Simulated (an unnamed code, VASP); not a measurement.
# HfO2 in two plane-wave programs, part 2 of 3

One calculation is typed for both programs; each brings its own data sets. How far apart do they land? The cell is taken from a series of runs on this material, whose earlier steps may have relaxed, scaled, displaced or heated it; both programs get it as it stands.

VASP 6.6.1 and the unnamed code.

So far: Set-up; VASP: zone-centre phonons, LDA, pair 1.

### 2. VASP: zone-centre phonons, LDA, pair 1 (continued)

Level of this step: LDA; plane waves and PAW (O, Hf_pv) (VASP).

Numbers of over 12 decimals in the logs are rounded to 6 here.

Parts of OUTCAR (step 2):

```text
ion  position               nearest neighbor table
   1  0.249  0.249  0.249-   3 2.15   3 2.15   3 2.15   3 2.18
   2  0.751  0.751  0.751-   3 2.15   3 2.15   3 2.15   3 2.18
   3  0.000  0.000  0.000-   2 2.15   2 2.15   2 2.15   1 2.15   1 2.15   1 2.15   2 2.18   1 2.18

  LATTYP: Found a trigonal (rhomboedric) cell.
 ALAT       =     3.5543307390
 COS(alpha) =     0.5147834055

 Subroutine GETGRP returns: Found 12 space group operations
 (whereof 12 operations were pure point group operations)

The static configuration has the point symmetry D_3d.

 Found     65 irreducible k-points:

   k-points           NKPTS =     65   k-points in BZ     NKDIM =     65   number of bands    NBANDS=     17

   dimension x,y,z NGX =    28 NGY =   28 NGZ =   28
   dimension x,y,z NGXF=    56 NGYF=   56 NGZF=   56

   ENCUT  =  600.0 eV  44.10 Ry    6.64 a.u.   7.10  7.10  7.10*2*pi/ulx,y,z

   NELECT =      22.0000    total number of electrons

 k-points in reciprocal lattice and weights: Automatic mesh
   0.00000000  0.00000000  0.00000000       0.002
   0.12500000  0.00000000  0.00000000       0.012
   0.25000000  0.00000000  0.00000000       0.012
   0.37500000  0.00000000 -0.00000000       0.012
   0.50000000  0.00000000  0.00000000       0.006
   0.12500000  0.12500000  0.00000000       0.012
   0.25000000  0.12500000  0.00000000       0.023
   0.37500000  0.12500000  0.00000000       0.023
   0.50000000  0.12500000  0.00000000       0.023
[...]
-0.37500000  0.50000000  0.37500000       0.012
   0.50000000  0.50000000  0.50000000       0.002

 average (electrostatic) potential at core
       1 -70.2698       2 -70.2698       3 -37.0034

  Total       -0.2715702     -0.2715702     -0.2715702     -0.2184938     -0.2184938     -0.2184938
  in kB      -14.0178636    -14.0178636    -14.0178636    -11.2781739    -11.2781739    -11.2781739
  external PRESSURE =     -14.0178636 kB  Pullay stress =       0.0000000 kB

  energy-cutoff  :      600.00
  volume of cell :       31.04
      direct lattice vectors                 reciprocal lattice vectors
     0.037295418  2.513153005  2.513153005    -0.203437669  0.200462783  0.200462783
     2.513153005  0.037295418  2.513153005     0.200462783 -0.203437669  0.200462783
     2.513153005  2.513153005  0.037295418     0.200462783  0.200462783 -0.203437669

 POSITION                                       TOTAL-FORCE (eV/Angst)
 -----------------------------------------------------------------------------------
      1.25989      1.25989      1.25989         0.007242      0.007242      0.007242
      3.80371      3.80371      3.80371        -0.007242     -0.007242     -0.007242
      0.00000      0.00000      0.00000        -0.000000      0.000000      0.000000
 -----------------------------------------------------------------------------------
    total drift:                               -0.000000     -0.000000     -0.000000

 MACROSCOPIC STATIC DIELECTRIC TENSOR (including local field effects in DFT)
 ------------------------------------------------------
           5.337902    -0.016059    -0.016059
          -0.016059     5.337902    -0.016059
          -0.016059    -0.016059     5.337902
 ------------------------------------------------------

 PIEZOELECTRIC TENSOR (including local field effects)  for field in x, y, z        (C/m^2)
          XX          YY          ZZ          XY          YZ          ZX
  --------------------------------------------------------------------------------
  x     0.00000     0.00000     0.00000     0.00000     0.00000     0.00000
  y     0.00000     0.00000     0.00000     0.00000     0.00000     0.00000
  z     0.00000     0.00000     0.00000     0.00000     0.00000     0.00000

 BORN EFFECTIVE CHARGES (including local field effects) (in |e|, cummulative output)
 ---------------------------------------------------------------------------------
 ion    1
    1    -2.77590     0.01548     0.01548
    2     0.01548    -2.77590     0.01548
    3     0.01548     0.01548    -2.77590
 ion    2
    1    -2.77590     0.01548     0.01548
    2     0.01548    -2.77590     0.01548
    3     0.01548     0.01548    -2.77590
 ion    3
    1     5.55180    -0.03097    -0.03097
    2    -0.03097     5.55180    -0.03097
    3    -0.03097    -0.03097     5.55180

 Eigenvectors and eigenvalues of the dynamical matrix
 ----------------------------------------------------

   1 f  =   18.102431 THz   113.740927 2PiTHz  603.832096 cm-1    74.865605 meV
             X         Y         Z           dx          dy          dz
      1.259891  1.259891  1.259891    -0.132646   -0.420302    0.552948
      3.803711  3.803711  3.803711     0.132646    0.420302   -0.552948
      0.000000  0.000000  0.000000    -0.000000    0.000000    0.000000

   2 f  =   18.102431 THz   113.740927 2PiTHz  603.832096 cm-1    74.865605 meV
             X         Y         Z           dx          dy          dz
      1.259891  1.259891  1.259891     0.561906   -0.395828   -0.166078
      3.803711  3.803711  3.803711    -0.561906    0.395828    0.166078
      0.000000  0.000000  0.000000    -0.000000    0.000000    0.000000

   3 f  =   17.950005 THz   112.783209 2PiTHz  598.747723 cm-1    74.235223 meV
             X         Y         Z           dx          dy          dz
      1.259891  1.259891  1.259891    -0.408248   -0.408248   -0.408248
      3.803711  3.803711  3.803711     0.408248    0.408248    0.408248
      0.000000  0.000000  0.000000    -0.000000    0.000000    0.000000

   4 f  =    7.882962 THz    49.530111 2PiTHz  262.947310 cm-1    32.601297 meV
             X         Y         Z           dx          dy          dz
      1.259891  1.259891  1.259891     0.265855    0.265855   -0.531710
      3.803711  3.803711  3.803711     0.265855    0.265855   -0.531710
      0.000000  0.000000  0.000000    -0.159088   -0.159088    0.318175

   5 f  =    7.882962 THz    49.530111 2PiTHz  262.947310 cm-1    32.601297 meV
             X         Y         Z           dx          dy          dz
      1.259891  1.259891  1.259891    -0.460474    0.460474   -0.000000
      3.803711  3.803711  3.803711    -0.460474    0.460474    0.000000
      0.000000  0.000000  0.000000     0.275548   -0.275548    0.000000

   6 f  =    7.175596 THz    45.085602 2PiTHz  239.352130 cm-1    29.675869 meV
             X         Y         Z           dx          dy          dz
      1.259891  1.259891  1.259891     0.376034    0.376034    0.376034
      3.803711  3.803711  3.803711     0.376034    0.376034    0.376034
      0.000000  0.000000  0.000000    -0.224790   -0.224790   -0.224790

   7 f/i=    0.001900 THz     0.011940 2PiTHz    0.063386 cm-1     0.007859 meV
             X         Y         Z           dx          dy          dz
      1.259891  1.259891  1.259891    -0.192548   -0.004509    0.197057
      3.803711  3.803711  3.803711    -0.192548   -0.004509    0.197057
      0.000000  0.000000  0.000000    -0.643544   -0.015069    0.658613

   8 f/i=    0.001900 THz     0.011940 2PiTHz    0.063386 cm-1     0.007859 meV
             X         Y         Z           dx          dy          dz
      1.259891  1.259891  1.259891    -0.116374    0.224939   -0.108565
      3.803711  3.803711  3.803711    -0.116374    0.224939   -0.108565
      0.000000  0.000000  0.000000    -0.388950    0.751801   -0.362850

   9 f/i=    0.004348 THz     0.027320 2PiTHz    0.145038 cm-1     0.017982 meV
             X         Y         Z           dx          dy          dz
      1.259891  1.259891  1.259891    -0.158950   -0.158950   -0.158950
      3.803711  3.803711  3.803711    -0.158950   -0.158950   -0.158950
      0.000000  0.000000  0.000000    -0.531792   -0.531792   -0.531792

 MACROSCOPIC STATIC DIELECTRIC TENSOR IONIC CONTRIBUTION
 ------------------------------------------------------
          27.832038     1.478147     1.478147
           1.478147    27.832038     1.478147
           1.478147     1.478147    27.832038
 ------------------------------------------------------

 ELASTIC MODULI CONTR FROM IONIC RELAXATION (kBar)
 Direction    XX          YY          ZZ          XY          YZ          ZX
 --------------------------------------------------------------------------------
 XX          -4.3769     -4.0339     -4.0339     23.1923     11.1899     22.9143
 YY          -4.0339     -4.3769     -4.0339     22.9143     23.1923     11.1899
 ZZ          -4.0339     -4.0339     -4.3769     11.1899     22.9143     23.1923
 XY          23.1923     22.9143     11.1899   -361.5831     48.8924     48.8924
 YZ          11.1899     23.1923     22.9143     48.8924   -361.5831     48.8924
 ZX          22.9143     11.1899     23.1923     48.8924     48.8924   -361.5831
 --------------------------------------------------------------------------------

 PIEZOELECTRIC TENSOR IONIC CONTR  for field in x, y, z        (C/m^2)
          XX          YY          ZZ          XY          YZ          ZX
  --------------------------------------------------------------------------------
  x     0.00000     0.00000     0.00000    -0.00000    -0.00000     0.00000
  y     0.00000     0.00000    -0.00000    -0.00000     0.00000     0.00000
  z    -0.00000     0.00000     0.00000     0.00000     0.00000     0.00000
```

### 3. The unnamed code: zone-centre phonons, LDA, pair 1

The unnamed code runs on its PAW soft_1 files.

The same cell, functional (in two slightly different forms) and mesh now go to the unnamed code, which takes its cutoff from its data sets.

The input, input.yaml:

```yaml
crystal:
  lattice:
    - [0.0372954178, 2.5131530051, 2.5131530051]
    - [2.5131530051, 0.0372954178, 2.5131530051]
    - [2.5131530051, 2.5131530051, 0.0372954178]
  atoms:
    - { symbol: O, position: [0.2488131522, 0.2488131522, 0.2488131522] }
    - { symbol: O, position: [0.7511868478, 0.7511868478, 0.7511868478] }
    - { symbol: Hf, position: [0.0, 0.0, 0.0] }
kpoints:
  mp_grid: { grid: [8, 8, 8] }
hamiltonian:
  xc: lda
  pseudopotentials: { kind: paw, paw: { folder: soft_1 }, xc_functional: pbe }
scf:
  occupations: { method: fixed }
output:
  eigenvalues: true
phonons:
  method: dfpt
  dielectric: true
  rigid_motions: translations
```

Command:

```sh
dft run input.yaml --threads 8 --pin off --max-ram 20480MiB --backend cpu --events-out ev --progress --plain --runs-dir out
```

Output:

```text
Engine: dft, aarch64-unknown-linux-gnu
Pseudopotentials: kind: paw
Pseudopotential: O, paw, valence charge 6, recommended cutoff 420 eV (normal), soft_1/O.paw
Pseudopotential: Hf, paw, valence charge 26, recommended cutoff 420 eV (normal), soft_1/Hf.paw
Functional definition: SPW92
  exchange = slater_x
  correlation = pw_c
Crystal: 3 atoms, lattice volume = 31.039 Å³
Basis set: ecut = 420 eV, 609 PW (Γ), exchange–correlation on 48×48×48 points (8 copies of the dense FFT grid, shifted against one another)
Bands: 23, of which v1, the nominal top of the filled ones, is band 19 counted from 1 (18 counted from 0)
Symmetry: 12 space group operations
k-points: 150 of 512 (irreducible under 2 space group operations, time reversal used)
Non-local potential: O, projectors of the file, l = 0: 2, l = 1: 2, l = 2: 1
Non-local potential: Hf, projectors of the file, l = 0: 3, l = 1: 2, l = 2: 2, l = 3: 3
PAW form: soft (Blöchl's): semilocal exchange-correlation on the pseudo side does not see the compensation charge
PAW frozen core: O, regenerated for the run's functional, and the local potential with it (the file was generated under x = pbe(κ = 0.804, μ = 0.219515), c = pbe(β = 0.066725))
PAW frozen core: Hf, regenerated for the run's functional, and the local potential with it (the file was generated under x = pbe(κ = 0.804, μ = 0.219515), c = pbe(β = 0.066725))
PAW one-centre angular grid: O, 110 points (default); XC on 64 Gauss nodes
PAW one-centre angular grid: Hf, 590 points (default); XC on 64 Gauss nodes
Initial density: superposition of atomic densities (chi_scale 0.1, normalization cell, long waves kept (reshape's long-wave potential 0.00 eV rms))
Initial wavefunctions: pseudopotential atomic-orbital guess
Functional: x = slater, c = lda
SCF iter   1: F=—  HF=-16594.309852 eV  |F-HF|=—  |Δ(HF+E_count)|=         —  Δρ=9.07e-2  dr2=1.96e0  ethr=3.10e-3  ⟨swp⟩=4.1  Hψ=11420  notcnv=0  defer=287
preconditioner: auto → none  [insulator: Δε(μ)=3.126 eV  Ē_g=19.458 eV  n_scr=14 (ndim 8)  ℏωp=40.0 eV  f_vac=0.000  ε∞_Penn≈5.2]
SCF iter   2: F=—  HF=-16593.713733 eV  |F-HF|=—  |Δ(HF+E_count)|=   5.96e-1  Δρ=3.60e-2  dr2=3.38e-1  ethr=3.10e-3  ⟨swp⟩=2.3  Hψ=8113  notcnv=0  defer=273
SCF iter   3: F=—  HF=-16593.634350 eV  |F-HF|=—  |Δ(HF+E_count)|=   7.94e-2  Δρ=2.58e-2  dr2=1.13e-1  ethr=8.88e-4  ⟨swp⟩=2.0  Hψ=6003  notcnv=0  defer=300
SCF iter   4: F=—  HF=-16593.611122 eV  |F-HF|=—  |Δ(HF+E_count)|=   2.32e-2  Δρ=5.52e-3  dr2=4.61e-3  ethr=2.98e-4  ⟨swp⟩=2.8  Hψ=6836  notcnv=0  defer=300
SCF iter   5: F=—  HF=-16593.613308 eV  |F-HF|=—  |Δ(HF+E_count)|=   2.19e-3  Δρ=2.62e-3  dr2=7.03e-4  ethr=1.21e-5  ⟨swp⟩=2.0  Hψ=7010  notcnv=0  defer=300
SCF iter   6: F=—  HF=-16593.613619 eV  |F-HF|=—  |Δ(HF+E_count)|=   3.11e-4  Δρ=2.38e-4  dr2=5.57e-6  ethr=1.85e-6  ⟨swp⟩=2.0  Hψ=5700  notcnv=0  defer=300
SCF iter   7: F=—  HF=-16593.613626 eV  |F-HF|=—  |Δ(HF+E_count)|=   7.10e-6  Δρ=1.46e-5  dr2=5.23e-8  ethr=1.47e-8  ⟨swp⟩=2.1  Hψ=5951  notcnv=0  defer=2
SCF iter   8: F=—  HF=-16593.613626 eV  |F-HF|=—  |Δ(HF+E_count)|=   6.53e-7  Δρ=3.62e-6  dr2=2.37e-9  ethr=1.38e-10  ⟨swp⟩=2.2  Hψ=6367  notcnv=0  defer=2
SCF iter   9: F=-16593.613626 eV  HF=-16593.613626 eV  |F-HF|=2.18e-11  |Δ(HF+E_count)|=  8.66e-10  Δρ=7.57e-7  dr2=5.03e-11  ethr=1.00e-12  ⟨swp⟩=7.3  Hψ=26389  notcnv=0
SCF 1 converged in 9 iterations: F = -16593.613626 eV  dr2 = 5.03e-11
  greatest PAW one-centre occupation: 0.999 electrons in one spin orbital (limit 2), on the Hf atom at site 2 (counted from 0), in its partial waves of l = 3
NSCF: frozen V_eff on 5 k-points
DFPT response loops at Γ: preconditioner auto → none (the input reference at scf.mixing.eps_inf says where Resta's filter doesn't serve); β = 0.50; Broyden in place of MSR1
SCF converged after 9 iterations
Free energy (F): -16593.613626 eV
Harris-Foulkes:  -16593.613626 eV  (|F-HF|=2.18e-11)
Internal energy: -16593.613626 eV  (E = F + TS)
E sigma→0 (E₀):  -16593.613626 eV
Fermi energy:    15.377845 eV
--- Per-component energies (eV) ---
  E_band       = 31.070569
  E_kinetic    = 744.665329
  E_local      = -6849.397785  (includes V_loc(G=0)·N_el)
  E_nonlocal   = 187.559370
  E_hartree    = 3273.228588
  E_xc         = -406.093701
  E_vxc        = -437.285394  (∫ρ·V_xc dr)
  E_paw        = -7761.486700  (= ΣΔE_a)
  E_vpaw       = -160.929748  (= ΣTr[D̂ρ^β])
  E_aug_tail   = 0.001673  (compensation charges beyond the density's cutoff)
  E_ewald      = -5784.741331
  E_core_change = 2.650931  (= ΣΔE_core)
  E_smearing   = -0.000000  (= −TS)
  E_closure    = 0.000000  (closes the sum)
  Σ components = -16593.613626   (vs F -16593.613626, Δ=0.00e0)
--- Band table (eV; the first three rows and the last of 150) ---
  k-point 0: bands = [... 15 lower, 9.6356, 14.7112, 14.7112, 14.7611, 19.1602, 19.1602, 21.3655, 26.2400]
  k-point 1: bands = [... 15 lower, 10.1218, 14.2427, 14.3962, 14.4234, 19.4830, 19.5105, 21.9680, 25.5977]
  k-point 2: bands = [... 15 lower, 11.2214, 13.2988, 13.8304, 13.8599, 19.9372, 20.0399, 22.5411, 25.0565]
  k-point 149: bands = [... 15 lower, 12.1891, 12.5167, 13.4579, 13.4579, 19.9167, 19.9167, 22.4990, 24.2479]
--- Phonons (Γ-DFPT): 2 representative perturbations + reference, on 150 of 512 k-points (Σ response iterations 9) ---
  k mesh reduced under 2 symmetry operations, with k and −k counted as one. Each operation leaves every solved perturbation unchanged. A smaller set is not considered because the run solves the response to a homogeneous field
  ASR residual: 3.881e-4 → 0.000e0 eV/Å²; symmetrization residual: 1.100e-6 eV/Å²
  ASR residual per site (eV/Å²): 1.63e-4 1.63e-4 3.88e-4
  Γ frequencies (cm⁻¹): 0.00 0.00 0.00 240.52 264.21 264.21 600.42 605.18 605.18
  ε∞ (high-frequency dielectric tensor):
        5.395211    -0.016008    -0.016008
       -0.016008     5.395211    -0.016008
       -0.016008    -0.016008     5.395211
  ε⁰ (static dielectric tensor: ions relaxed, cell fixed):
       33.342390     1.461150     1.461150
        1.461150    33.342390     1.461150
        1.461150     1.461150    33.342390
  ε⁰ − ε∞ (ionic part):
       27.947178     1.477157     1.477157
        1.477157    27.947178     1.477157
        1.477157     1.477157    27.947178
  softest optical mode at Γ: 240.52 cm⁻¹; the repairs (sum rule, projections) moved no ω² at Γ by more than (1.72 cm⁻¹)²
  Born effective charges Z* (e; rows j = field, columns β = displacement):
    site 0:
        -2.79645    0.01538    0.01538
         0.01538   -2.79645    0.01538
         0.01538    0.01538   -2.79645
    site 1:
        -2.79645    0.01538    0.01538
         0.01538   -2.79645    0.01538
         0.01538    0.01538   -2.79645
    site 2:
         5.59290   -0.03075   -0.03075
        -0.03075    5.59290   -0.03075
        -0.03075   -0.03075    5.59290
  Z* charge neutrality: 1.914e-5 e pre-enforcement
  k-mesh period / interband length: 28.0 Å / 1.35 Å = 20.80 at k = (0.0000, 0.0000, 0.0000), direct gap 4.399 eV — 14 or more, which is no proof of convergence
  optical modes at Γ without the LO–TO term, one row a degenerate level:
      ω (cm⁻¹)  modes    IR ((D/Å)²/amu)
        240.52      1            26.0150
        264.21      2            53.7801
        600.42      1             0.0000
        605.18      2             0.0000
  optical modes at Γ + LO–TO along q̂ = [1.0000, 0.0000, 0.0000]:
      ω (cm⁻¹)  modes    IR ((D/Å)²/amu)
        248.30      1            26.2870
        264.21      1            26.8901
[...]
optical modes at Γ + LO–TO along q̂ = [0.0000, 1.0000, 0.0000]:
      ω (cm⁻¹)  modes    IR ((D/Å)²/amu)
[...]
600.42      1             0.0000
        605.18      2             0.0000
        636.21      1            26.6181
  optical modes at Γ + LO–TO along q̂ = [0.0000, 0.0000, 1.0000]:
      ω (cm⁻¹)  modes    IR ((D/Å)²/amu)
        248.30      1            26.2870
        264.21      1            26.8901
        600.42      1             0.0000
        605.18      2             0.0000
        636.21      1            26.6181
```

Elapsed: 17 s, on 8 threads of Arm Neoverse N1, shared host; peak memory 0.72 GiB.

### 4. Comparison

Known differences besides the potentials themselves: the two LDA forms differ slightly; fixed occupations in the unnamed code, narrow Gaussian smearing in VASP; the data sets hold 38 valence electrons in the unnamed code (on its PAW soft_1 files) and 22 in VASP; the cutoff is 420 eV in the unnamed code and 600 eV in VASP; VASP's log shows a relativistic correction to its local exchange, the unnamed code's none. Total energies have different zeros and are not compared.

Compared:

| quantity | unnamed code | VASP | difference |
| --- | --- | --- | --- |
| ε∞ xx | 5.40 | 5.34 | +1.07 % |
| ε∞ yy | 5.40 | 5.34 | +1.07 % |
| ε∞ zz | 5.40 | 5.34 | +1.07 % |
| Born charge of O1 (mean of the diagonal) (e) | -2.80 | -2.78 | -0.02 |
| Born charge of Hf3 (mean of the diagonal) (e) | 5.59 | 5.55 | +0.04 |
| optical mode 1 (cm⁻¹) | 240.5 | 239.4 | +0.49 % |
| optical mode 2 to 3 (cm⁻¹) | 264.2 | 262.9 | +0.48 % |
| optical mode 4 (cm⁻¹) | 600.4 | 598.7 | +0.28 % |
| optical mode 5 to 6 (cm⁻¹) | 605.2 | 603.8 | +0.22 % |

Modes are paired by rising frequency, not by their patterns, so a pair may set unlike modes beside each other; they are those without the splitting of longitudinal modes.

### 5. The unnamed code: zone-centre phonons, LDA, pair 2

Second derivatives magnify differences that forces hide, and they need a tight electronic threshold. The cell compared in this pair holds 31.53 Å³, against 31.04 Å³ for the pair before.

The cell is taken from a series of runs on this material, whose earlier steps may have relaxed, scaled, displaced or heated it; both programs get it as it stands.

input.yaml, the sections that differ from step 3:

```yaml
crystal:
  lattice:
    - [-0.0365850461, 2.4892898662, 2.4892898662]
    - [2.4892898662, -0.0365850461, 2.4892898662]
    - [2.4892898662, 2.4892898662, -0.0365850461]
  atoms:
    - { symbol: O, position: [0.2512610012, 0.2512610012, 0.2512610012] }
    - { symbol: O, position: [0.7487389988, 0.7487389988, 0.7487389988] }
    - { symbol: Hf, position: [0.0, 0.0, 0.0] }
# kpoints, hamiltonian, scf, output, phonons: as in step 3
```

Output:

```text
[...]
Crystal: 3 atoms, lattice volume = 31.530 Å³
Basis set: ecut = 420 eV, 609 PW (Γ), exchange–correlation on 48×48×48 points (8 copies of the dense FFT grid, shifted against one another)
Bands: 23, of which v1, the nominal top of the filled ones, is band 19 counted from 1 (18 counted from 0)
Symmetry: 12 space group operations
k-points: 150 of 512 (irreducible under 2 space group operations, time reversal used)
[...]
optical modes at Γ + LO–TO along q̂ = [1.0000, 0.0000, 0.0000]:
      ω (cm⁻¹)  modes    IR ((D/Å)²/amu)
[...]
optical modes at Γ + LO–TO along q̂ = [0.0000, 1.0000, 0.0000]:
      ω (cm⁻¹)  modes    IR ((D/Å)²/amu)
[...]
optical modes at Γ + LO–TO along q̂ = [0.0000, 0.0000, 1.0000]:
      ω (cm⁻¹)  modes    IR ((D/Å)²/amu)
[...]
248.30      1            26.7945
        587.83      2             0.0000
        592.68      1             0.0000
        624.71      1            26.5455
[key lines of the parts left out:]
SCF converged after 9 iterations
Free energy (F): -16593.613840 eV
Fermi energy:    15.063360 eV
```

Wall time 17 s (8 threads of Arm Neoverse N1, shared host); peak memory 0.72 GiB.

[end of part 2 of 3]

[Lines on the potential files, build, host, timing and source positions are cut from VASP's logs without a mark.]

[Logs are printed without paths, hosts, clocks, repeated set-up lines and the standing remarks that a program may print on its own settings, such as how far it seeks lower states.]

[Hosts, paths, dates, database ids (printed as entryN), source tags and the programs' standing remarks are cut or masked in the printed files.]

[VASP runs that did not converge can be left out without a line of their own.]
